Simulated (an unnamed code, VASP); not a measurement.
# K2S in two plane-wave programs, part 2 of 2

Wanted: the spread between two codes on one cell, functional and k mesh.  The cell comes out of the VASP series on this material, whose earlier steps may have relaxed, scaled or displaced it; both programs get it as it stands.

VASP 6.6.1 and the unnamed code.

So far. Step 4 (Comparison): The walks stopped with -0.03 GPa left in the unnamed code and 0.02 GPa in VASP; each walk ends within a tolerance, so the volume difference is uncertain by about these residues over the bulk modulus, most in soft cells.

**5. The unnamed code: relaxation of cell and atoms, PBEsol with D3(BJ)**

Level of this step: the unnamed code beside VASP: Kohn-Sham DFT, plane waves, PBEsol with D3(BJ) (unnamed code).

The relaxed volume is the usual yardstick between codes: its relative difference is about their pressure difference at one cell divided by the bulk modulus. The cell compared in this pair holds 93.42 Å³, against 93.23 Å³ for the pair before.

The cell comes out of the VASP series on this material, whose earlier steps may have relaxed, scaled or displaced it; both programs get it as it stands.

input.yaml reads:

```yaml
crystal:
  lattice:
    - [0.0, 3.6013836202, 3.6013836202]
    - [3.6013836202, 0.0, 3.6013836202]
    - [3.6013836202, 3.6013836202, 0.0]
  atoms:
    - { symbol: K, position: [0.75, 0.75, 0.75] }
    - { symbol: K, position: [0.25, 0.25, 0.25] }
    - { symbol: S, position: [0.0, 0.0, 0.0] }
hamiltonian:
  xc: pbesol
  pseudopotentials: { kind: paw }
  dispersion: d3bj
kpoints:
  mp_grid: { grid: [6, 6, 6] }
scf:
  occupations: { method: gaussian, width: 0.03 }
relax:
  f_tol: 0.01
  max_steps: 60
  cell: { stress_tol: 0.05 }
output:
  forces: true
  stress: true
```

Launch:

```
dft run input.yaml --threads 4 --pin off --max-ram 9216MiB --backend cpu --events-out ev --progress --plain --runs-dir out
```

Numbers of over 12 decimals in the logs are rounded to 6 here.

The program printed:

```text
[...]
Crystal: 3 atoms, lattice volume = 93.420 Å³
Basis set: ecut = 420 eV, 1837 PW (Γ), exchange–correlation on 72×72×72 points (8 copies of the dense FFT grid, shifted against one another)
Bands: 16, of which v1, the nominal top of the filled ones, is band 12 counted from 1 (11 counted from 0)
Symmetry: 48 space group operations
[...]
k-points: 16 of 216
[...]
-0.000000      -0.000000      -0.022160
  P = ⅓ Tr σ = -0.0222 GPa (-0.222 kbar)
--- Relaxed structure (2 steps of the walk, 2 accepted, 1 SCFs on fresh bases) ---
[...]
cell:  # Å, volume = 93.2598 Å³
    - [0, 3.599329, 3.599329]
    - [3.599329, 0, 3.599329]
    - [3.599329, 3.599329, 0]
  atoms:
    - { symbol: K, position: [0.750000, 0.750000, 0.750000] }
    - { symbol: K, position: [0.25, 0.25, 0.25] }
    - { symbol: S, position: [0, 0, 0] }
[key lines of the parts left out:]
SCF converged after 4 iterations
Free energy (F): -3920.888696 eV
Fermi energy:    4.319003 eV
```

Run time: 1.1 s. Hardware: 4 threads of Arm Neoverse V2, shared host; peak memory 0.35 GiB.

**6. VASP: relaxation of cell and atoms, PBEsol with D3(BJ)**

The same cell, functional, mesh and smearing now go to VASP, with its own data sets and cutoff.

INCAR reads:

```
SYSTEM = K2S
PREC = Accurate
ENCUT = 450
EDIFF = 1E-06
NELM = 100
ISMEAR = 0
SIGMA = 0.03
LREAL = .FALSE.
ALGO = Normal
GGA = PS
IVDW = 12
NBANDS = 18
LORBIT = 11
LWAVE = .FALSE.
LCHARG = .FALSE.
KPAR = 4
IBRION = 2
NSW = 50
ISIF = 3
EDIFFG = -0.006
```

POSCAR reads:

```
K2S
1.0
    0.0000000000      3.6013836202      3.6013836202
    3.6013836202      0.0000000000      3.6013836202
    3.6013836202      3.6013836202      0.0000000000
K S
2 1
Direct
    0.7500000000      0.7500000000      0.7500000000
    0.2500000000      0.2500000000      0.2500000000
    0.0000000000      0.0000000000      0.0000000000
```

KPOINTS reads:

```
Automatic mesh
0
Gamma
6 6 6
0 0 0
```

The projector-augmented-wave data sets are K_sv and S (PBE family, release 64).

Launch:

```
mpirun -np 4 vasp_std
```

The program printed:

```text
[banner, memory and clock lines left out]
running    4 mpi-ranks, on    1 nodes
[...]
|                                                                             |
|               ----> ADVICE to this user running VASP <----                  |
|                                                                             |
|     You enforced a specific xc type in the INCAR file but a different       |
|     [... a line on the potential file left out ...]
|     I HOPE YOU KNOW WHAT YOU ARE DOING!                                     |
|                                                                             |

 LDA part: xc-table for (Slater+PW92), standard interpolation
 POSCAR, INCAR and KPOINTS ok, starting setup
[...]
entering main loop
       N       E                     dE             d eps       ncg     rms          rms(c)
DAV:   1     0.145293718618E+03    0.14529E+03   -0.10453E+04   576   0.105E+03
DAV:   2    -0.817625352756E+00   -0.14611E+03   -0.14219E+03   674   0.303E+02
DAV:   3    -0.109601348044E+02   -0.10143E+02   -0.10114E+02  1078   0.614E+01
DAV:   4    -0.111593423179E+02   -0.19921E+00   -0.19913E+00   798   0.826E+00
[...]
DAV:  12    -0.984073039620E+01   -0.19256E-03   -0.87777E-04   636   0.102E-01    0.838E-02
DAV:  13    -0.984070867356E+01    0.21723E-04   -0.28513E-04   760   0.569E-02    0.165E-02
DAV:  14    -0.984070946737E+01   -0.79381E-06   -0.55894E-06   678   0.136E-02
   1 F= -.10559923E+02 E0= -.10559923E+02  d E =-.105599E+02
[...]
reached required accuracy - stopping structural energy minimisation
```

Parts of OUTCAR (step 6):

```text
 Edisp (eV)   -0.71921

  Total       0.00805     0.00805     0.00805     0.00000     0.00000    -0.00000
  in kB       0.13806     0.13806     0.13806     0.00000     0.00000    -0.00000
  external pressure =        0.14 kB  Pullay stress =        0.00 kB

 POSITION                                       TOTAL-FORCE (eV/Angst)
 -----------------------------------------------------------------------------------
      5.40208      5.40208      5.40208         0.000000      0.000000      0.000000
      1.80069      1.80069      1.80069        -0.000000     -0.000000      0.000000
      0.00000      0.00000      0.00000        -0.000000      0.000000     -0.000000
 -----------------------------------------------------------------------------------
    total drift:                                0.000000      0.000000      0.000000

  FREE ENERGIE OF THE ION-ELECTRON SYSTEM (eV)
  ---------------------------------------------------
  free  energy   TOTEN  =       -10.5599233343 eV

  energy  without entropy=      -10.5599233343  energy(sigma->0) =      -10.55992333

[... 2 parts as in an earlier step ...]

[... 2 further parts left out ...]
[key lines of the parts left out:]
E-fermi :   0.0012
```

**7. Side by side**

What differs besides the data sets and the points named for the pairs above, as far as they apply: the unnamed code makes its cores anew for this functional, VASP keeps those of its PBE data sets; VASP leaves aspherical gradient terms in its spheres out (LASPH is not set), the unnamed code keeps them. Total energies have different zeros and are not compared.

Both answers:

```csv
quantity,unnamed code,VASP,difference
volume (Å³),93.26,93.42,-0.17 %
"edge a after relaxation, in the typed setting (Å)",5.090,5.093,-0.06 %
```

The walks stopped with -0.02 GPa left in the unnamed code and 0.01 GPa in VASP; each walk ends within a tolerance, so the volume difference is uncertain by about these residues over the bulk modulus, most in soft cells.

**8. Outcome**

```
difference in volume (relaxation of cell and atoms, LDA)                : -0.21 %
difference in volume (relaxation of cell and atoms, PBEsol with D3(BJ)) : -0.17 %
```

The difference in volume is -0.21 % (relaxation of cell and atoms, LDA), within the 1.2 % picked in this series as the mark of a large difference, as far as the stopping tolerances let one tell. How closely two codes agree says nothing of how well the functional describes the real material.

[Lines on the potential files, build, host, timing and source positions are cut from VASP's logs without a mark.]

[Logs are printed without paths, hosts, clocks, repeated set-up lines and the standing remarks that a program may print on its own settings, such as how far it seeks lower states.]

[Hosts, paths, dates, database ids (printed as entryN), source tags and the programs' standing remarks are cut or masked in the printed files.]
